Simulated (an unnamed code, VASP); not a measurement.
**SrMn2As2 in two plane-wave programs**

One calculation is typed for both programs; each brings its own data sets and cutoff. How far apart do they land? The cell is taken from a series of runs on this material, whose earlier steps may have relaxed or scaled it; both programs get it as it stands.

Method: plane waves, with VASP 6.6.1 beside it; single point at LDA, in the unnamed code.

### 1. Starting point

Symmetry: P-3m1, No. 164, trigonal system. The conventional cell has a = 4.076 Å, b = 4.076 Å, c = 7.351 Å, α = 90.00°, β = 90.00°, γ = 120.00°. Nearest to Sr lie 6 As at 3.14 Å. Nearest to As lie 4 Mn at 2.43 to 2.48 Å and 3 Sr at 3.14 Å. Nearest to Mn lie 4 As at 2.43 to 2.48 Å. Farther neighbours are not listed.

### 2. The unnamed code: single point, LDA

The unnamed code runs on its default PAW (the set named soft_2) files.

With cell and atoms fixed, the geometry can't cause a difference; cores, projectors, grids and the points listed under the comparison can.

input.yaml reads:

```yaml
crystal:
  lattice:
    - [4.0763099881, 0.0, 0.0]
    - [-2.0381549941, 3.5301880034, 0.0]
    - [0.0, 0.0, 7.351467]
  atoms:
    - { symbol: Sr, position: [0.0, 0.0, 0.0] }
    - { symbol: As, position: [0.3333333333, 0.6666666667, 0.282043] }
    - { symbol: As, position: [0.6666666667, 0.3333333333, 0.717957] }
    - { symbol: Mn, position: [0.3333333333, 0.6666666667, 0.612317], spin: 4.0 }
    - { symbol: Mn, position: [0.6666666667, 0.3333333333, 0.387683], spin: -4.0 }
hamiltonian:
  xc: lda
  pseudopotentials: { kind: paw }
magnetization:
  spin_polarized: true
kpoints:
  mp_grid: { grid: [8, 8, 4] }
scf:
  occupations: { method: methfessel_paxton, width: 0.1 }
  n_extra_bands: 11
output:
  forces: true
  stress: true
  eigenvalues: true
```

On the command line:

```
$ dft run input.yaml --threads 2 --pin off --max-ram 4608MiB --backend cpu --events-out ev --progress --plain --runs-dir out
```

Numbers of over 12 decimals in the logs are rounded to 6 here.

Output:

```text
scf.n_extra_bands = 11 over 35 filled bands (N_el = 70.0): the run solves 46 bands
Engine: dft, x86_64-unknown-linux-gnu
Pseudopotentials: kind: paw
Pseudopotential: Sr, paw, valence charge 10, recommended cutoff 420 eV (normal), Sr.paw
Pseudopotential: As, paw, valence charge 15, recommended cutoff 420 eV (normal), As.paw
Pseudopotential: Mn, paw, valence charge 15, recommended cutoff 420 eV (normal), Mn.paw
Functional definition: SPW92
  exchange = slater_x
  correlation = pw_c
Crystal: 5 atoms, lattice volume = 105.789 Å³
Basis set: ecut = 420 eV, 2053 PW (Γ)
Bands: 46, of which v1, the nominal top of the filled ones, is band 35 counted from 1 (34 counted from 0)
Symmetry: 6 space group operations
Space group: P3m1 (ITA 156), of the structure as read, at distance tolerance 4.7e-5 Å
Magnetic group: BNS 164.87 (UNI 1317), of the structure as read, at distance tolerance 4.7e-5 Å
k-points: 35 of 256 (time reversal used)
Non-local potential: Sr, projectors of the file, l = 0: 3, l = 1: 2, l = 2: 2
Non-local potential: As, projectors of the file, l = 0: 2, l = 1: 2, l = 2: 3, l = 3: 1
Non-local potential: Mn, projectors of the file, l = 0: 3, l = 1: 2, l = 2: 3, l = 3: 1
PAW form: soft (Blöchl's): semilocal exchange-correlation on the pseudo side does not see the compensation charge
PAW frozen core: Sr, regenerated for the run's functional, and the local potential with it (the file was generated under x = pbe(κ = 0.804, μ = 0.219515), c = pbe(β = 0.066725))
PAW frozen core: As, regenerated for the run's functional, and the local potential with it (the file was generated under x = pbe(κ = 0.804, μ = 0.219515), c = pbe(β = 0.066725))
PAW frozen core: Mn, regenerated for the run's functional, and the local potential with it (the file was generated under x = pbe(κ = 0.804, μ = 0.219515), c = pbe(β = 0.066725))
PAW one-centre angular grid: Sr, 110 points (default); XC on 64 Gauss nodes
PAW one-centre angular grid: As, 590 points (default); XC on 64 Gauss nodes
PAW one-centre angular grid: Mn, 590 points (default); XC on 64 Gauss nodes
Initial density: superposition of atomic densities (chi_scale 0.1, normalization cell, long waves kept (reshape's long-wave potential 0.12 eV rms))
Starting moments: Σ|m| = 8 μB on 2 of 5 sites
Starting magnetic order: antiferromagnet; an inversion exchanges its spin sublattices: spin-degenerate at every k-point
Initial wavefunctions: pseudopotential atomic-orbital guess
Functional: x = slater, c = lda
SCF iter   1: F=—  HF=-20676.000057 eV  |F-HF|=—  |Δ(HF+E_count)|=         —  Δρ=2.22e-2 (↑2.22e-2 ↓2.22e-2)  dr2=4.15e0  dr2_m=1.20e-1  M=-0.000 μB ∫|m|=7.543 μB  β_m=0.30  ethr=3.10e-3  ⟨swp⟩=7.7  Hψ=14531  notcnv=0  defer=17
Mixer restart at iter 1: flushing history
preconditioner: auto → Kerker (q_TF=auto, 2.547 Å⁻¹)  [metal: Δε(μ)=0.110 eV  Ē_g=9.312 eV  σ=0.100 eV  W_gap=0.45  n_scr=34 (ndim 8)  ℏωp=20.4 eV  f_vac=0.000  D(μ)=2.86/eV (n_scr^D=22)]
spin=Collinear: Kerker preconditioning applied to the charge; magnetization (m = ρ↑ − ρ↓) channel mixes plain (no charge-response kernel on spin).
SCF iter   2: F=—  HF=-20676.069310 eV  |F-HF|=—  |Δ(HF+E_count)|=   6.93e-2  Δρ=1.77e-2 (↑1.77e-2 ↓1.77e-2)  dr2=2.56e0  dr2_m=8.74e-2  M=0.000 μB ∫|m|=7.499 μB  β_m=0.65  ethr=3.10e-3  ⟨swp⟩=2.0  Hψ=4176  notcnv=0  defer=356
SCF iter   3: F=—  HF=-20676.320881 eV  |F-HF|=—  |Δ(HF+E_count)|=   2.52e-1  Δρ=7.80e-3 (↑7.80e-3 ↓7.74e-3)  dr2=1.44e-1  dr2_m=3.98e-2  M=-0.000 μB ∫|m|=7.202 μB  β_m=0.72  ethr=3.10e-3  ⟨swp⟩=2.9  Hψ=4929  notcnv=0  defer=358
SCF iter   4: F=—  HF=-20676.281257 eV  |F-HF|=—  |Δ(HF+E_count)|=   3.96e-2  Δρ=4.10e-3 (↑4.04e-3 ↓4.10e-3)  dr2=4.07e-2  dr2_m=9.37e-3  M=0.000 μB ∫|m|=7.161 μB  β_m=0.86  ethr=2.06e-4  ⟨swp⟩=2.3  Hψ=6130  notcnv=0  defer=340
SCF iter   5: F=—  HF=-20676.275894 eV  |F-HF|=—  |Δ(HF+E_count)|=   5.36e-3  Δρ=2.39e-3 (↑2.19e-3 ↓2.39e-3)  dr2=1.18e-2  dr2_m=3.10e-3  M=-0.000 μB ∫|m|=7.204 μB  β_m=0.75  ethr=5.82e-5  ⟨swp⟩=2.0  Hψ=5960  notcnv=0  defer=340
SCF iter   6: F=—  HF=-20676.271363 eV  |F-HF|=—  |Δ(HF+E_count)|=   4.53e-3  Δρ=1.09e-3 (↑1.07e-3 ↓1.09e-3)  dr2=6.75e-3  dr2_m=2.52e-4  M=0.001 μB ∫|m|=7.190 μB  β_m=0.87  ethr=1.69e-5  ⟨swp⟩=2.0  Hψ=5846  notcnv=0  defer=340
SCF iter   7: F=—  HF=-20676.271844 eV  |F-HF|=—  |Δ(HF+E_count)|=   4.81e-4  Δρ=7.28e-4 (↑6.40e-4 ↓7.28e-4)  dr2=1.79e-3  dr2_m=2.00e-4  M=0.001 μB ∫|m|=7.207 μB  β_m=0.90  ethr=9.65e-6  ⟨swp⟩=2.0  Hψ=4222  notcnv=0  defer=340
SCF iter   8: F=—  HF=-20676.271278 eV  |F-HF|=—  |Δ(HF+E_count)|=   5.66e-4  Δρ=1.63e-4 (↑1.32e-4 ↓1.63e-4)  dr2=2.92e-4  dr2_m=7.93e-7  M=0.001 μB ∫|m|=7.204 μB  β_m=0.95  ethr=2.55e-6  ⟨swp⟩=2.0  Hψ=4651  notcnv=0  defer=340
SCF iter   9: F=—  HF=-20676.271253 eV  |F-HF|=—  |Δ(HF+E_count)|=   2.44e-5  Δρ=2.22e-4 (↑2.22e-4 ↓1.10e-4)  dr2=7.44e-5  dr2_m=1.19e-5  M=-0.001 μB ∫|m|=7.201 μB  β_m=0.74  ethr=4.17e-7  ⟨swp⟩=2.1  Hψ=4143  notcnv=0  defer=340
SCF iter  10: F=—  HF=-20676.263585 eV  |F-HF|=—  |Δ(HF+E_count)|=         —  Δρ=1.72e-4 (↑1.72e-4 ↓1.22e-4)  dr2=9.54e-5  dr2_m=8.42e-6  M=-0.001 μB ∫|m|=7.204 μB  β_m=0.74  ethr=1.06e-7  ⟨swp⟩=2.0  Hψ=5438  notcnv=0  defer=340
Mixer restart at iter 10: flushing history
iteration 10: the input's own smearing fills from here on; a Gaussian of 0.1 eV has filled iterations ahead of it
SCF iter  11: F=—  HF=-20676.263626 eV  |F-HF|=—  |Δ(HF+E_count)|=   4.04e-5  S|Δr|=    0.00e0  Δρ=4.34e-4 (↑3.97e-4 ↓4.34e-4)  dr2=8.92e-4  dr2_m=1.06e-5  M=0.006 μB ∫|m|=7.204 μB  β_m=0.49  ethr=1.06e-7  ⟨swp⟩=2.0  Hψ=5116  notcnv=0  defer=340  recentre
SCF iter  12: F=—  HF=-20676.263586 eV  |F-HF|=—  |Δ(HF+E_count)|=   4.00e-5  S|Δr|=    0.00e0  Δρ=1.61e-4 (↑1.61e-4 ↓1.18e-4)  dr2=1.08e-4  dr2_m=3.50e-6  M=-0.002 μB ∫|m|=7.204 μB  β_m=0.44  ethr=1.06e-7  ⟨swp⟩=2.0  Hψ=5124  notcnv=0  defer=340
SCF iter  13: F=—  HF=-20676.263581 eV  |F-HF|=—  |Δ(HF+E_count)|=   5.04e-6  S|Δr|=    0.00e0  Δρ=3.65e-5 (↑2.65e-5 ↓3.65e-5)  dr2=1.10e-5  dr2_m=1.19e-7  M=0.000 μB ∫|m|=7.205 μB  β_m=0.39  ethr=1.06e-7  ⟨swp⟩=1.8  Hψ=2974  notcnv=0  defer=340
SCF iter  14: F=—  HF=-20676.263580 eV  |F-HF|=—  |Δ(HF+E_count)|=   8.33e-7  S|Δr|=    0.00e0  Δρ=1.69e-5 (↑1.64e-5 ↓1.69e-5)  dr2=2.64e-6  dr2_m=7.81e-8  M=-0.000 μB ∫|m|=7.205 μB  β_m=0.64  ethr=1.57e-8  ⟨swp⟩=1.7  Hψ=3003  notcnv=0  defer=340
SCF iter  15: F=—  HF=-20676.263579 eV  |F-HF|=—  |Δ(HF+E_count)|=   3.97e-7  S|Δr|=    0.00e0  Δρ=7.26e-6 (↑5.73e-6 ↓7.26e-6)  dr2=5.52e-7  dr2_m=1.10e-8  M=-0.000 μB ∫|m|=7.205 μB  β_m=0.65  ethr=3.77e-9  ⟨swp⟩=2.0  Hψ=3599  notcnv=0  defer=340
SCF iter  16: F=—  HF=-20676.263579 eV  |F-HF|=—  |Δ(HF+E_count)|=   7.10e-8  S|Δr|=    0.00e0  Δρ=6.41e-6 (↑2.43e-6 ↓6.41e-6)  dr2=1.19e-7  dr2_m=9.38e-9  M=-0.000 μB ∫|m|=7.205 μB  β_m=0.79  ethr=7.89e-10  ⟨swp⟩=2.4  Hψ=4686  notcnv=0  defer=340
SCF iter  17: F=-20676.263579 eV  HF=-20676.263579 eV  |F-HF|=7.61e-9  |Δ(HF+E_count)|=   1.31e-8  S|Δr|=    0.00e0  Δρ=2.17e-6 (↑2.17e-6 ↓8.92e-7)  dr2=1.10e-8  dr2_m=1.00e-9  M=0.000 μB ∫|m|=7.205 μB  ethr=1.43e-10  ⟨swp⟩=11.0  Hψ=13154  notcnv=0
SCF 1 converged in 17 iterations: F = -20676.263579 eV  dr2 = 1.10e-8
  greatest PAW one-centre occupation: 1.003 electrons in one spin orbital (limit 2), on the Mn atom at site 3 (counted from 0), in its partial waves of l = 1
this state was not tested for a lower state beside it, because cold or Methfessel-Paxton smearing, or corrected tetrahedra, fill the levels in a way that the test cannot read (fill_not_monotonic; see scf.lower_state_search)
SCF converged after 17 iterations
Magnetization: 0.0000 μB (35.0000 up, 35.0000 down)
Absolute magnetization: 7.2079 μB (∫|ρ↑−ρ↓|, with the PAW one-centre terms)
Spin contamination: 3.4209 ħ² per cell (⟨S²⟩ above its minimum at these occupations)
Per-site moments (μB) at R_I (Å): [(7.22537911356913e-7, 1.293822), (0.00935281, 1.001549), (-0.00935462, 1.001549), (3.138858, 1.001549), (-3.138845, 1.001549)]
Free energy (F): -20676.263579 eV
Harris-Foulkes:  -20676.263579 eV  (|F-HF|=7.61e-9)
Internal energy: -20676.262757 eV  (E = F + TS)
E sigma→0 (E₀):  -20676.263374 eV
Entropy (-TS):   -0.000822 eV (-0.164 meV/atom)
Fermi energy:    10.784284 eV
--- Per-component energies (eV) ---
  E_band       = -1116.383453
  E_kinetic    = 1063.409116
  E_local      = -10045.296586  (includes V_loc(G=0)·N_el)
  E_nonlocal   = -622.882177
  E_hartree    = 4648.696975
  E_xc         = -554.756181
  E_vxc        = -610.940609  (∫ρ·V_xc dr)
  E_paw        = -8596.474533  (= ΣΔE_a)
  E_vpaw       = -198.067108  (= ΣTr[D̂ρ^β])
  E_aug_tail   = -0.000001  (compensation charges beyond the density's cutoff)
  E_ewald      = -6574.171872
  E_core_change = 5.212502  (= ΣΔE_core)
  E_smearing   = -0.000822  (= −TS)
  E_closure    = -0.000000  (closes the sum)
  Σ components = -20676.263579   (vs F -20676.263579, Δ=0.00e0)
--- Forces (eV/Å), atoms counted from 1 ---
  atom   1  Sr     0.00000000    -0.00000000     0.00003847
  atom   2  As     0.00000000    -0.00000000     0.35056986
  atom   3  As    -0.00000000     0.00000000    -0.35057042
  atom   4  Mn    -0.00000000    -0.00000000    -0.46990091
  atom   5  Mn     0.00000000     0.00000000     0.46987986
  max |Σ_I F_I| component: 1.68e-5 eV/Å
--- Stress (GPa, compression-positive) ---
       -2.795132      -0.000000      -0.000000
       -0.000000      -2.795132       0.000000
       -0.000000       0.000000      -7.242441
  P = ⅓ Tr σ = -4.2776 GPa (-42.776 kbar)
--- Band table (eV; the first three rows and the last of 70) ---
  k-point 0 ↑: bands = [... 31 lower, 9.0150, 10.2069, 11.0379, 11.0379, 11.9070, 11.9070, 11.9551, 12.9134, ... 7 higher]
  k-point 1 ↑: bands = [... 31 lower, 9.0570, 9.9376, 10.9779, 10.9779, 11.7324, 11.9238, 11.9238, 13.2987, ... 7 higher]
  k-point 2 ↑: bands = [... 31 lower, 9.1009, 9.7015, 10.9151, 10.9151, 11.6488, 11.9498, 11.9498, 13.1032, ... 7 higher]
  k-point 34 ↓: bands = [... 31 lower, 8.7544, 8.9991, 9.2943, 9.5330, 10.9759, 11.3300, 11.5559, 12.0831, ... 7 higher]
```

Wall time 16 s (2 threads of Intel Xeon Platinum 8488C (Sapphire Rapids), shared host); peak memory 0.61 GiB.

The run ends at a pressure of -4.28 GPa, with forces up to 0.47 eV/Å.

[end of part 1 of 2]

[Lines on the potential files, build, host, timing and source positions are cut from VASP's logs without a mark.]

[Logs are printed without paths, hosts, clocks, repeated set-up lines and the standing remarks that a program may print on its own settings, such as how far it seeks lower states.]

[Hosts, paths, dates, database ids (printed as entryN), source tags and the programs' standing remarks are cut or masked in the printed files.]
